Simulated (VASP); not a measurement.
# HfRu (Pm-3m) in VASP: a series of runs, part 2 of 2

VASP 6.6.1. Earlier steps stand in the parts before.

## (3) Single point, r2SCAN

This run uses another cell than the first one, of 17.52 Å³/atom.

POSCAR reads:

```
HfRu
1.0
    3.2723586600      0.0000000000      0.0000000000
    0.0000000000      3.2723586600      0.0000000000
    0.0000000000      0.0000000000      3.2723586600
Hf Ru
1 1
Direct
    0.0000000000      0.0000000000      0.0000000000
    0.5000000000      0.5000000000      0.5000000000
```

INCAR.step1 reads:

```
PREC     = Accurate       # precision mode
ENCUT    = 520            # plane-wave cutoff, eV
ISMEAR   = -1             # smearing method
SIGMA    = 0.1            # smearing width, eV
LREAL    = False          # projectors in reciprocal space
LASPH    = True           # aspherical terms in the spheres
NELM     = 80             # most SCF steps
NBANDS   = 19             # bands
GGA      = PE             # functional
ALGO     = Normal         # electronic algorithm
EDIFF    = 1E-4           # SCF threshold, eV
LWAVE    = True           # write WAVECAR
LCHARG   = False          # write CHGCAR
```

INCAR.step2 reads:

```
PREC     = Accurate       # precision mode
ENCUT    = 520            # plane-wave cutoff, eV
EDIFF    = 1E-7           # SCF threshold, eV
ISMEAR   = -1             # smearing method
SIGMA    = 0.1            # smearing width, eV
LREAL    = False          # projectors in reciprocal space
LASPH    = True           # aspherical terms in the spheres
NELM     = 80             # most SCF steps
ALGO     = Normal         # electronic algorithm
ISIF     = 2              # what is computed and relaxed
LWAVE    = False          # write WAVECAR
LCHARG   = False          # write CHGCAR
METAGGA  = R2SCAN         # meta-GGA
LMIXTAU  = True         
NBANDS   = 19             # bands
ISTART   = 1
```

KPOINTS reads:

```
regular mesh
0
Gamma
  10 10 10
```

Potentials or basis: VASP PAW PBE potentials, release 64 (Hf_pv, Ru_pv).

Command:

```sh
> cat potpaw_PBE.64/Hf_pv/POTCAR potpaw_PBE.64/Ru_pv/POTCAR > POTCAR
> cp INCAR.step1 INCAR
> mpirun -np 1 vasp_std > vasp.out
> cp INCAR.step2 INCAR
> mpirun -np 1 vasp_std > vasp.out
```

Run time: 3.6 min. Hardware: 1 thread of Intel Xeon 8259CL, shared host; peak memory 0.17 GiB.

It converged, with:

- Free energy: -72.3474 eV
- Pressure: -8.5 GPa
- Band gap on the k mesh: zero (bands 12 and 13 overlap by 1.54 eV)

Levels at points of the mesh, in eV from the Fermi level:
| k point | band 9 | band 10 | band 11 | band 12 | band 13 | band 14 | band 15 | band 16 |
| --- | --- | --- | --- | --- | --- | --- | --- | --- |
| (0.00, 0.00, 0.00) | -4.92 | -1.77 | -1.77 | -1.77 | 2.20 | 2.20 | 5.61 | 5.61 |
| (0.50, 0.00, 0.00) | -3.23 | -1.99 | -1.99 | -1.10 | -0.78 | 1.10 | 1.54 | 1.54 |
| (0.50, 0.50, 0.00) | -3.26 | -3.26 | 0.06 | 0.77 | 0.89 | 0.89 | 2.85 | 5.53 |
| (0.50, 0.50, 0.50) | -3.25 | -1.87 | -1.87 | -1.87 | 0.13 | 0.13 | 6.29 | 6.29 |

Caveat: the cell stands under tension; the PAW data sets were made with another functional, which shifts forces and pressure a little; spin-orbit coupling is left out, which moves the levels of the heavy elements.

## (4) Single point, r2SCAN

This run uses another cell than the first one, of 17.86 Å³/atom.

POSCAR reads:

```
HfRu
1.0
    3.2932022700      0.0000000000      0.0000000000
    0.0000000000      3.2932022700      0.0000000000
    0.0000000000      0.0000000000      3.2932022700
Hf Ru
1 1
Direct
    0.0000000000      0.0000000000      0.0000000000
    0.5000000000      0.5000000000      0.5000000000
```

INCAR.step1 reads:

```
PREC     = Accurate       # precision mode
ENCUT    = 520            # plane-wave cutoff, eV
ISMEAR   = -1             # smearing method
SIGMA    = 0.1            # smearing width, eV
LREAL    = F              # projectors in reciprocal space
LASPH    = T              # aspherical terms in the spheres
NELM     = 60             # most SCF steps
NBANDS   = 19             # bands
GGA      = PE             # functional
ALGO     = Normal         # electronic algorithm
EDIFF    = 1E-4           # SCF threshold, eV
LWAVE    = T              # write WAVECAR
LCHARG   = F              # write CHGCAR
```

INCAR.step2 reads:

```
PREC     = Accurate       # precision mode
ENCUT    = 520            # plane-wave cutoff, eV
EDIFF    = 1E-6           # SCF threshold, eV
ISMEAR   = -1             # smearing method
SIGMA    = 0.1            # smearing width, eV
LREAL    = F              # projectors in reciprocal space
LASPH    = T              # aspherical terms in the spheres
NELM     = 60             # most SCF steps
ALGO     = Normal         # electronic algorithm
ISIF     = 2              # what is computed and relaxed
LWAVE    = F              # write WAVECAR
LCHARG   = F              # write CHGCAR
METAGGA  = R2SCAN         # meta-GGA
LMIXTAU  = T            
NBANDS   = 19             # bands
ISTART   = 1
```

KPOINTS reads:

```
Automatic mesh
0
Gamma
  10 10 10
```

Command:

```sh
> cat potpaw_PBE.64/Hf_pv/POTCAR potpaw_PBE.64/Ru_pv/POTCAR > POTCAR
> cp INCAR.step1 INCAR
> mpirun -np 1 vasp_std > vasp.out
> cp INCAR.step2 INCAR
> mpirun -np 1 vasp_std > vasp.out
```

Run time: 2.1 min. Hardware: 1 thread of Intel Xeon 8259CL, shared host; peak memory 0.17 GiB.

It converged, with:

```yaml
Free_energy: -72.3050 eV
Pressure: -11.8 GPa
Band_gap_on_the_k_mesh: zero (bands 12 and 13 overlap by 1.46 eV)
```

Levels at points of the mesh, in eV from the Fermi level:
```tsv
k point	band 9	band 10	band 11	band 12	band 13	band 14	band 15	band 16
(0.00, 0.00, 0.00)	-4.78	-1.73	-1.73	-1.73	2.17	2.17	5.49	5.49
(0.50, 0.00, 0.00)	-3.14	-1.95	-1.95	-1.08	-0.72	1.05	1.52	1.52
(0.50, 0.50, 0.00)	-3.18	-3.18	0.06	0.74	0.83	0.83	2.79	5.40
(0.50, 0.50, 0.50)	-3.20	-1.83	-1.83	-1.83	0.13	0.13	6.16	6.16
```

Caveat: the cell stands under tension; the PAW data sets were made with another functional, which shifts forces and pressure a little; spin-orbit coupling is left out, which moves the levels of the heavy elements.

## (5) Relaxation of cell and atoms, r2SCAN

This run uses another cell than the first one, of 16.90 Å³/atom.

POSCAR reads:

```
HfRu
1.0
    3.2330000000      0.0000000000      0.0000000000
    0.0000000000      3.2330000000      0.0000000000
    0.0000000000      0.0000000000      3.2330000000
Hf Ru
1 1
Direct
    0.0000000000      0.0000000000      0.0000000000
    0.5000000000      0.5000000000      0.5000000000
```

INCAR.step1 reads:

```
PREC = Accurate
ENCUT = 600
ISMEAR = -1
SIGMA = 0.1
LREAL = F
LASPH = T
NELM = 60
GGA = PE
ALGO = Normal
EDIFF = 1E-4
LWAVE = T
LCHARG = F
```

INCAR.step2 reads:

```
PREC = Accurate
ENCUT = 600
EDIFF = 1E-7
ISMEAR = -1
SIGMA = 0.1
LREAL = F
LASPH = T
NELM = 60
ALGO = Normal
ISIF = 3
LWAVE = F
LCHARG = F
METAGGA = R2SCAN
LMIXTAU = T
IBRION = 2
NSW = 80
EDIFFG = -0.01
ISTART = 1
```

KPOINTS is that of step 4.

Command:

```sh
> cat potpaw_PBE.64/Hf_pv/POTCAR potpaw_PBE.64/Ru_pv/POTCAR > POTCAR
> cp INCAR.step1 INCAR
> mpirun -np 1 vasp_std > vasp.out
> cp INCAR.step2 INCAR
> mpirun -np 1 vasp_std > vasp.out
```

Wall time 11 min (1 thread of Intel Xeon 8259CL, shared host); peak memory 0.2 GiB.

Results (log left out):

```yaml
Free_energy: -72.3877 eV
Relaxed_volume: 16.76 Å³/atom
Relaxed_cell: a = 3.224 Å, b = 3.224 Å, c = 3.224 Å, α = 90.00°, β = 90.00°, γ = 90.00°
Space_group_after_relaxing_to_0.1_Å: Pm-3m (No. 221)
Energy_gained_by_relaxing: 0.7 meV/atom
Ionic_steps: 3
Pressure_after_relaxing: 0.0 GPa
Band_gap_on_the_k_mesh: zero (bands 12 and 13 overlap by 1.75 eV)
```

Step by step:
| step | energy change (eV) | largest force (eV/Å) | pressure (GPa) | volume (Å³) |
| --- | --- | --- | --- | --- |
| 1 | 0.0000 | 0.0000 | -1.71 | 33.79 |
| 2 | 0.0059 | 0.0000 | 3.95 | 32.92 |
| 3 | -0.0014 | 0.0000 | -0.05 | 33.52 |

Final structure:
```
Hf Ru
1.0
     3.22441    0.00000    0.00000
     0.00000    3.22441    0.00000
     0.00000    0.00000    3.22441
Hf Ru
1 1
Direct
  0.00000 0.00000 0.00000
  0.50000 0.50000 0.50000
```

Levels at points of the mesh, in eV from the Fermi level:
| k point | band 9 | band 10 | band 11 | band 12 | band 13 | band 14 | band 15 | band 16 |
| --- | --- | --- | --- | --- | --- | --- | --- | --- |
| (0.00, 0.00, 0.00) | -5.23 | -1.86 | -1.86 | -1.86 | 2.29 | 2.29 | 5.91 | 5.91 |
| (0.50, 0.00, 0.00) | -3.46 | -2.07 | -2.07 | -1.15 | -0.91 | 1.23 | 1.56 | 1.56 |
| (0.50, 0.50, 0.00) | -3.45 | -3.45 | 0.08 | 0.83 | 1.04 | 1.04 | 2.98 | 5.84 |
| (0.50, 0.50, 0.50) | -3.36 | -1.98 | -1.98 | -1.98 | 0.16 | 0.16 | 6.60 | 6.60 |

Caveat: the PAW data sets were made with another functional, which shifts forces and pressure a little; spin-orbit coupling is left out, which moves the levels of the heavy elements.

## (6) Relaxation of the atoms, r2SCAN

This run uses another cell than the first one, of 17.86 Å³/atom.

POSCAR reads:

```
HfRu
1.0
    3.2932022700      0.0000000000      0.0000000000
    0.0000000000      3.2932022700      0.0000000000
    0.0000000000      0.0000000000      3.2932022700
Hf Ru
1 1
Direct
    0.0000000000      0.0000000000      0.0000000000
    0.5000000000      0.5000000000      0.5000000000
```

INCAR.step1 reads:

```
PREC = Accurate ; ENCUT = 520
ISMEAR = -1 ; SIGMA = 0.1
LREAL = False ; LASPH = True
NELM = 60 ; GGA = PE
ALGO = Normal ; EDIFF = 1E-4
LWAVE = True ; LCHARG = False
```

INCAR.step2 reads:

```
PREC = Accurate ; ENCUT = 520
EDIFF = 1E-6 ; ISMEAR = -1
SIGMA = 0.1 ; LREAL = False
LASPH = True ; NELM = 60
ALGO = Normal ; ISIF = 2
LWAVE = False ; LCHARG = False
METAGGA = R2SCAN ; LMIXTAU = True
IBRION = 2 ; NSW = 50
EDIFFG = -0.01 ; ISTART = 1
```

KPOINTS reads:

```
regular mesh
0
Gamma
  10 10 10
```

Potentials or basis: VASP PAW PBE potentials, release 64 (Hf_pv, Ru_pv).

Command:

```sh
> cat potpaw_PBE.64/Hf_pv/POTCAR potpaw_PBE.64/Ru_pv/POTCAR > POTCAR
> cp INCAR.step1 INCAR
> mpirun -np 1 vasp_std > vasp.out
> cp INCAR.step2 INCAR
> mpirun -np 1 vasp_std > vasp.out
```

It took 1.9 min on 1 thread of Intel Xeon Platinum 8375C at 2.90GHz (Ice Lake), shared host; peak memory 0.16 GiB.

Results (log left out):

| Item | Value |
| --- | --- |
| Free energy | -72.3050 eV |
| Pressure after relaxing | -11.7 GPa |
| Band gap on the k mesh | zero (bands 12 and 13 overlap by 1.46 eV) |

Final structure:
```cif
data_structure
_symmetry_space_group_name_H-M 'P 1'
_symmetry_Int_Tables_number 1
_cell_length_a 3.2932
_cell_length_b 3.2932
_cell_length_c 3.2932
_cell_angle_alpha 90.000
_cell_angle_beta 90.000
_cell_angle_gamma 90.000
_cell_volume 35.72
loop_
_atom_site_label
_atom_site_type_symbol
_atom_site_fract_x
_atom_site_fract_y
_atom_site_fract_z
_atom_site_occupancy
Hf1 Hf 0.00000 0.00000 0.00000 1
Ru1 Ru 0.50000 0.50000 0.50000 1
```

Levels at points of the mesh, in eV from the Fermi level:
```
           k point  band 10  band 11  band 12  band 13  band 14  band 15
(0.00, 0.00, 0.00)    -1.73    -1.73    -1.73     2.17     2.17     5.49
(0.50, 0.00, 0.00)    -1.95    -1.95    -1.08    -0.72     1.05     1.52
(0.50, 0.50, 0.00)    -3.18     0.06     0.74     0.83     0.83     2.79
(0.50, 0.50, 0.50)    -1.83    -1.83    -1.83     0.13     0.13     6.16
```

Caveat: the relaxation stopped at its first step, so nothing moved; the PAW data sets were made with another functional, which shifts forces and pressure a little; spin-orbit coupling is left out, which moves the levels of the heavy elements.

## (7) Summary

| task | cell | cutoff (eV) | gap on the mesh (eV) | pressure (GPa) |
| --- | --- | --- | --- | --- |
| single point | a = 3.251 Å, 2 atoms | 520 | none | -5.0 |
| single point | a = 3.272 Å, 2 atoms | 520 | none | -8.5 |
| single point | a = 3.293 Å, 2 atoms | 520 | none | -11.8 |
| relaxation of cell and atoms | relaxed from a = 3.233 Å, 2 atoms | 600 | none | 0.0 |
| relaxation of the atoms | atoms relaxed from a = 3.293 Å, 2 atoms | 520 | none | -11.7 |

Alike in all rows: level r2SCAN; potentials or basis VASP PAW PBE potentials, release 64 (Hf_pv, Ru_pv); no spin polarisation; k mesh 10 × 10 × 10; smearing fermi-dirac 0.1 eV.

Caveats: the PAW data sets were made with another functional, which shifts forces and pressure a little; spin-orbit coupling is left out, which moves the levels of the heavy elements; the cell stands under tension (at least some runs); the relaxation stopped at its first step, so nothing moved (at least some runs).

Absolute energies hang on the potentials; compare differences alone.
